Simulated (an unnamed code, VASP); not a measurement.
# SnS2 (Berndtite-2T): VASP beside the unnamed code, part 2 of 2

One calculation is typed for both programs; each brings its own data sets. How far apart do they land? The two relaxations start from unlike cells of this crystal (the structure described is the unnamed code's start), so only their ends are compared. Other levels of theory on this material are compared in a session of their own.

VASP 6.6.1 and the unnamed code.

So far: Starting point; the unnamed code: relaxation of cell and atoms, LDA; VASP: relaxation of cell and atoms, LDA; Comparison.

### 5. VASP: relaxation of cell and atoms, PBE with D3(BJ)

Level of this step: PBE with D3(BJ); plane waves and PAW (Sn_d, S) (VASP).

The relaxed volume is the usual yardstick between codes: in a stiff, nearly cubic crystal its relative difference is about their pressure difference at one cell divided by the bulk modulus.

INCAR reads:

```
SYSTEM = SnS2
PREC = Accurate
ENCUT = 500
EDIFF = 1E-07
NELM = 120
ISMEAR = 0
SIGMA = 0.01
LREAL = .FALSE.
ALGO = Normal
GGA = PE
IVDW = 12
NBANDS = 19
LORBIT = 11
LWAVE = .FALSE.
LCHARG = .FALSE.
ISIF = 3
IBRION = 2
NSW = 80
EDIFFG = -0.005
LASPH = .TRUE.
GGA_COMPAT = .FALSE.
NELMIN = 4
EFERMI = MIDGAP
KPAR = 2
```

POSCAR reads:

```
SnS2
1.0
    3.6665570486      0.0000000000      0.0000000000
   -1.8332785243      3.1753308432      0.0000000000
    0.0000000000      0.0000000000      5.8022321115
Sn S
1 2
Direct
    0.0000000000      0.0000000000      0.0000000000
    0.3333333860      0.6666667721      0.2548514993
    0.6666666140      0.3333332279      0.7451485007
```

KPOINTS reads:

```
Automatic mesh
0
Gamma
12 12 6
0 0 0
```

PAW data sets: Sn_d and S (PBE family, release 64).

Started as:

```console
$ mpirun -np 2 vasp_std
```

Numbers of over 12 decimals in the logs are rounded to 6 here.

Log:

```text
[banner, memory and clock lines left out]
running    2 mpi-ranks, on    1 nodes
[...]
LDA part: xc-table for (Slater+PW92), standard interpolation
 POSCAR, INCAR and KPOINTS ok, starting setup
[...]
entering main loop
       N       E                     dE             d eps       ncg     rms          rms(c)
DAV:   1     0.206763094151E+03    0.20676E+03   -0.12400E+04  3905   0.159E+03
DAV:   2     0.100358235910E+02   -0.19673E+03   -0.19004E+03  4151   0.398E+02
DAV:   3    -0.127855511766E+02   -0.22821E+02   -0.22182E+02  4616   0.119E+02
DAV:   4    -0.136289005982E+02   -0.84335E+00   -0.84158E+00  4766   0.238E+01
[...]
DAV:  12    -0.131517133497E+02    0.18161E-06   -0.37081E-06  5102   0.137E-02    0.154E-02
DAV:  13    -0.131517152575E+02   -0.19077E-05   -0.38634E-06  4127   0.143E-02    0.556E-03
DAV:  14    -0.131517152616E+02   -0.41478E-08   -0.91716E-08  3869   0.224E-03
   1 F= -.14138529E+02 E0= -.14138529E+02  d E =-.141385E+02
[...]
N       E                     dE             d eps       ncg     rms          rms(c)
DAV:   1    -0.131513626569E+02    0.35260E-03   -0.71633E-04  4936   0.368E-01    0.318E-02
DAV:   2    -0.131513414099E+02    0.21247E-04   -0.61258E-05  4980   0.110E-01    0.155E-02
DAV:   3    -0.131513351230E+02    0.62869E-05   -0.17486E-05  5134   0.617E-02    0.372E-03
DAV:   4    -0.131513356008E+02   -0.47776E-06   -0.13875E-06  4460   0.101E-02    0.247E-03
DAV:   5    -0.131513359670E+02   -0.36628E-06   -0.76777E-08  2368   0.349E-03    0.715E-04
DAV:   6    -0.131513361307E+02   -0.16366E-06   -0.40220E-08  2095   0.189E-03    0.287E-04
DAV:   7    -0.131513361175E+02    0.13183E-07   -0.84855E-09  2047   0.117E-03
   2 F= -.14138531E+02 E0= -.14138531E+02  d E =-.193681E-05
 trial-energy change:   -0.000002  1 .order   -0.000002   -0.000006    0.000003
 step:   0.7063(harm=  0.6538)  dis= 0.00011  next Energy=   -14.138531 (dE=-0.243E-05)
 reached required accuracy - stopping structural energy minimisation
```

OUTCAR, selected parts (step 5):

```text
 Edisp (eV)   -0.98681

 Edisp (eV)   -0.98719

  Total       0.01129     0.01129     0.00539     0.00000     0.00000     0.00000
  in kB       0.26797     0.26797     0.12782     0.00000     0.00000     0.00000
  external pressure =        0.22 kB  Pullay stress =        0.00 kB

 POSITION                                       TOTAL-FORCE (eV/Angst)
 -----------------------------------------------------------------------------------
      0.00000     -0.00000      0.00000        -0.000000     -0.000000      0.000000
     -0.00000      2.11681      1.47812        -0.000000      0.000000      0.003300
      1.83321      1.05840      4.32242         0.000000     -0.000000     -0.003300
 -----------------------------------------------------------------------------------
    total drift:                                0.000000      0.000000      0.000000

  FREE ENERGIE OF THE ION-ELECTRON SYSTEM (eV)
  ---------------------------------------------------
  free  energy   TOTEN  =       -14.1385307561 eV

  energy  without entropy=      -14.1385307561  energy(sigma->0) =      -14.13853076

[... 2 parts as in an earlier step ...]

[... 2 further parts left out ...]
[key lines of the parts left out:]
E-fermi :   5.5021
```

### 6. The unnamed code: relaxation of cell and atoms, PBE with D3(BJ)

Its own start cell and the same functional and mesh now go to the unnamed code, which takes its cutoff from its data sets.

The two relaxations start from unlike cells of this crystal, so only their ends are compared.

input.yaml reads:

```yaml
crystal:
  lattice:
    - [3.6509775816, 0.0, 0.0]
    - [-1.8254887908, 3.1618393343, 0.0]
    - [0.0, 0.0, 6.0699051329]
  atoms:
    - { symbol: Sn, position: [0.0, 0.0, 0.0] }
    - { symbol: S, position: [0.3333333333, 0.6666666667, 0.2428275382] }
    - { symbol: S, position: [0.6666666667, 0.3333333333, 0.7571724618] }
kpoints:
  mp_grid: { grid: [12, 12, 6] }
hamiltonian:
  xc: pbe
  dispersion: d3bj
scf:
  occupations: { method: fixed }
output:
  forces: true
  stress: true
  eigenvalues: true
relax:
  adjacent_minimum: "off"
  f_tol: 0.001
  max_steps: 60
  cell: { stress_tol: 0.01 }
```

Started as:

```console
$ dft run input.yaml --threads 8 --pin off --max-ram 16384MiB --backend cpu --events-out ev --progress --plain --runs-dir out
```

Log:

```text
[...]
Crystal: 3 atoms, lattice volume = 70.070 Å³
Basis set: ecut = 420 eV, 1341 PW (Γ), exchange–correlation on 50×50×90 points (8 copies of the dense FFT grid, shifted against one another)
Bands: 17, of which v1, the nominal top of the filled ones, is band 13 counted from 1 (12 counted from 0)
Symmetry: 12 space group operations
[...]
k-points: 100 of 864
[...]
k-point 99: bands = [... 9 lower, 2.5238, 3.0192, 6.3002, 6.3002, 9.5914, 11.8731, 11.8731, 13.5418]
--- Relaxed structure (7 steps of the walk, 7 accepted, 2 SCFs on fresh bases) ---
[...]
cell:  # Å, volume = 67.7088 Å³
    - [3.669327, 0.0, 0.0]
    - [-1.834663, 3.177730, 0]
    - [0.0, 0, 5.806866]
  atoms:
    - { symbol: Sn, position: [0, 0, 0] }
    - { symbol: S, position: [0.333333, 0.666667, 0.254580] }
    - { symbol: S, position: [0.666667, 0.333333, 0.745420] }
[key lines of the parts left out:]
SCF converged after 7 iterations
Free energy (F): -7830.399949 eV
Fermi energy:    6.683087 eV
P = ⅓ Tr σ = -0.0007 GPa (-0.007 kbar)
```

Elapsed: 18 s, on 8 threads of Arm Neoverse N1, shared host; peak memory 0.49 GiB.

### 7. Side by side

The two programs side by side:

| quantity | unnamed code | VASP | difference |
| --- | --- | --- | --- |
| volume (Å³) | 67.71 | 67.53 | +0.27 % |
| edge a after relaxation, in the typed setting (Å) | 3.669 | 3.666 | +0.08 % |
| edge c after relaxation, in the typed setting (Å) | 5.807 | 5.801 | +0.11 % |

### 8. The unnamed code: relaxation of cell and atoms, PBE

The relaxed volume is the usual yardstick between codes: in a stiff, nearly cubic crystal its relative difference is about their pressure difference at one cell divided by the bulk modulus.

The two relaxations start from unlike cells of this crystal, so only their ends are compared.

Changes to input.yaml since step 6:

```diff
@@ -13,3 +13,2 @@
   xc: pbe
-  dispersion: d3bj
 scf:
```

Log:

```text
[...]
Crystal: 3 atoms, lattice volume = 70.070 Å³
Basis set: ecut = 420 eV, 1341 PW (Γ), exchange–correlation on 50×50×90 points (8 copies of the dense FFT grid, shifted against one another)
Bands: 17, of which v1, the nominal top of the filled ones, is band 13 counted from 1 (12 counted from 0)
Symmetry: 12 space group operations
[...]
k-points: 100 of 864
[...]
--- Relaxed structure (12 steps of the walk, 12 accepted, 2 SCFs on fresh bases) ---
[...]
cell:  # Å, volume = 82.6331 Å³
    - [3.702539, 0.0, 0]
    - [-1.851270, 3.206493, 0]
    - [0, 0, 6.960242]
  atoms:
    - { symbol: Sn, position: [0, 0, -5.001340245838444e-19] }
    - { symbol: S, position: [0.333333, 0.666667, 0.212374] }
    - { symbol: S, position: [0.666667, 0.333333, 0.787626] }
[key lines of the parts left out:]
SCF converged after 6 iterations
Free energy (F): -7829.485236 eV
Fermi energy:    3.986042 eV
P = ⅓ Tr σ = -0.0013 GPa (-0.013 kbar)
```

The job ended after 28 s (8 threads of Arm Neoverse N1, shared host; peak memory 0.52 GiB).

### 9. VASP: relaxation of cell and atoms, PBE

Its own start cell and the same functional and mesh now go to VASP, with its own data sets.

Changes to INCAR since step 5:

```diff
@@ -10,3 +10,2 @@
 GGA = PE
-IVDW = 12
 NBANDS = 19
```

POSCAR reads:

```
SnS2
1.0
    3.7010590954      0.0000000000      0.0000000000
   -1.8505295477      3.2052104735      0.0000000000
    0.0000000000      0.0000000000      6.8699264624
Sn S
1 2
Direct
    0.0000000000      0.0000000000      0.0000000000
    0.3333333860      0.6666667721      0.2151252747
    0.6666666140      0.3333332279      0.7848747253
```

KPOINTS is that of step 5.

Started as:

```console
$ mpirun -np 2 vasp_std
```

Log:

```text
[... set-up lines as in an earlier step ...]
 entering main loop
       N       E                     dE             d eps       ncg     rms          rms(c)
DAV:   1     0.205948641098E+03    0.20595E+03   -0.12212E+04  3878   0.150E+03
DAV:   2     0.109502238454E+02   -0.19500E+03   -0.18828E+03  4148   0.379E+02
DAV:   3    -0.128649024446E+02   -0.23815E+02   -0.23169E+02  4730   0.120E+02
DAV:   4    -0.137170676256E+02   -0.85217E+00   -0.85078E+00  4824   0.242E+01
[...]
DAV:  12    -0.132232610343E+02    0.88285E-06   -0.39735E-06  5181   0.146E-02    0.173E-02
DAV:  13    -0.132232631289E+02   -0.20946E-05   -0.43024E-06  4208   0.141E-02    0.606E-03
DAV:  14    -0.132232631051E+02    0.23781E-07   -0.23407E-07  4779   0.300E-03
   1 F= -.13223263E+02 E0= -.13223263E+02  d E =-.132233E+02
[...]
N       E                     dE             d eps       ncg     rms          rms(c)
DAV:   1    -0.132233757238E+02   -0.11259E-03   -0.25911E-03  4963   0.751E-01    0.659E-02
[...]
DAV:   5    -0.132232668697E+02   -0.67338E-06   -0.37226E-07  5587   0.815E-03    0.199E-03
DAV:   6    -0.132232672964E+02   -0.42670E-06   -0.63168E-08  2371   0.324E-03    0.325E-04
DAV:   7    -0.132232672352E+02    0.61200E-07   -0.17144E-08  2185   0.199E-03
   2 F= -.13223267E+02 E0= -.13223267E+02  d E =-.413014E-05
 trial-energy change:   -0.000004  1 .order   -0.000004   -0.000015    0.000008
 step:   0.6897(harm=  0.6547)  dis= 0.00002  next Energy=   -13.223268 (dE=-0.533E-05)
[...]
N       E                     dE             d eps       ncg     rms          rms(c)
DAV:   1    -0.132232792243E+02   -0.11928E-04   -0.24987E-04  4927   0.233E-01    0.205E-02
DAV:   2    -0.132232715605E+02    0.76638E-05   -0.16279E-05  5032   0.610E-02    0.889E-03
DAV:   3    -0.132232691429E+02    0.24176E-05   -0.66034E-06  5029   0.374E-02    0.239E-03
DAV:   4    -0.132232686921E+02    0.45082E-06   -0.40802E-07  3257   0.549E-03    0.136E-03
DAV:   5    -0.132232683481E+02    0.34396E-06   -0.34892E-08  2110   0.224E-03    0.389E-04
DAV:   6    -0.132232682517E+02    0.96373E-07   -0.11734E-08  2047   0.101E-03
   3 F= -.13223268E+02 E0= -.13223268E+02  d E =-.514664E-05
[...]
reached required accuracy - stopping structural energy minimisation
```

Parts of OUTCAR (step 9):

```text
  Total        0.0003807      0.0003807      0.0063010     -0.0000000      0.0000000      0.0000000
  in kB        0.0074892      0.0074892      0.1239442     -0.0000000      0.0000000      0.0000000
  external PRESSURE =       0.0463076 kB  Pullay stress =       0.0000000 kB

 POSITION                                       TOTAL-FORCE (eV/Angst)
 -----------------------------------------------------------------------------------
     -0.00000      0.00000      0.00000        -0.000000      0.000000      0.000000
     -0.00000      2.13632      1.47777         0.000000     -0.000000      0.004705
      1.85011      1.06816      5.39150        -0.000000      0.000000     -0.004705
 -----------------------------------------------------------------------------------
    total drift:                                0.000000      0.000000      0.000000

  FREE ENERGIE OF THE ION-ELECTRON SYSTEM (eV)
  ---------------------------------------------------
  free  energy   TOTEN  =       -13.2232682517 eV

  energy  without entropy=      -13.2232682517  energy(sigma->0) =      -13.22326825

[... 2 parts as in an earlier step ...]

[... 2 further parts left out ...]
[key lines of the parts left out:]
E-fermi :   3.3927
```

### 10. Side by side

Both answers:

```csv
quantity,unnamed code,VASP,difference
volume (Å³),82.63,81.45,+1.45 %
"edge a after relaxation, in the typed setting (Å)",3.703,3.700,+0.06 %
"edge c after relaxation, in the typed setting (Å)",6.960,6.869,+1.32 %
```

### 11. What came out

```
difference in edge c after relaxation, in the typed setting (relaxation of cell and atoms, LDA) : -0.086 %
difference in volume (relaxation of cell and atoms, PBE with D3(BJ))                            : 0.27 %
difference in volume (relaxation of cell and atoms, PBE)                                        : 1.5 %
```

The difference in volume is 1.5 % (relaxation of cell and atoms, PBE), beyond the 1.2 % picked in this series as the mark of a large difference, as far as the stopping tolerances let one tell. What causes the difference of the relaxation of cell and atoms, PBE pair stays open here. 3 further pairs of this series are not shown here. Such differences can come from data sets, numerical settings and the points named under the comparisons, not from the functional's error against experiment.

[Lines on the potential files, build, host, timing and source positions are cut from VASP's logs without a mark.]

[Logs are printed without paths, hosts, clocks, repeated set-up lines and the standing remarks that a program may print on its own settings, such as how far it seeks lower states.]

[Hosts, paths, dates, database ids (printed as entryN), source tags and the programs' standing remarks are cut or masked in the printed files.]

[VASP runs that did not converge can be left out without a line of their own.]
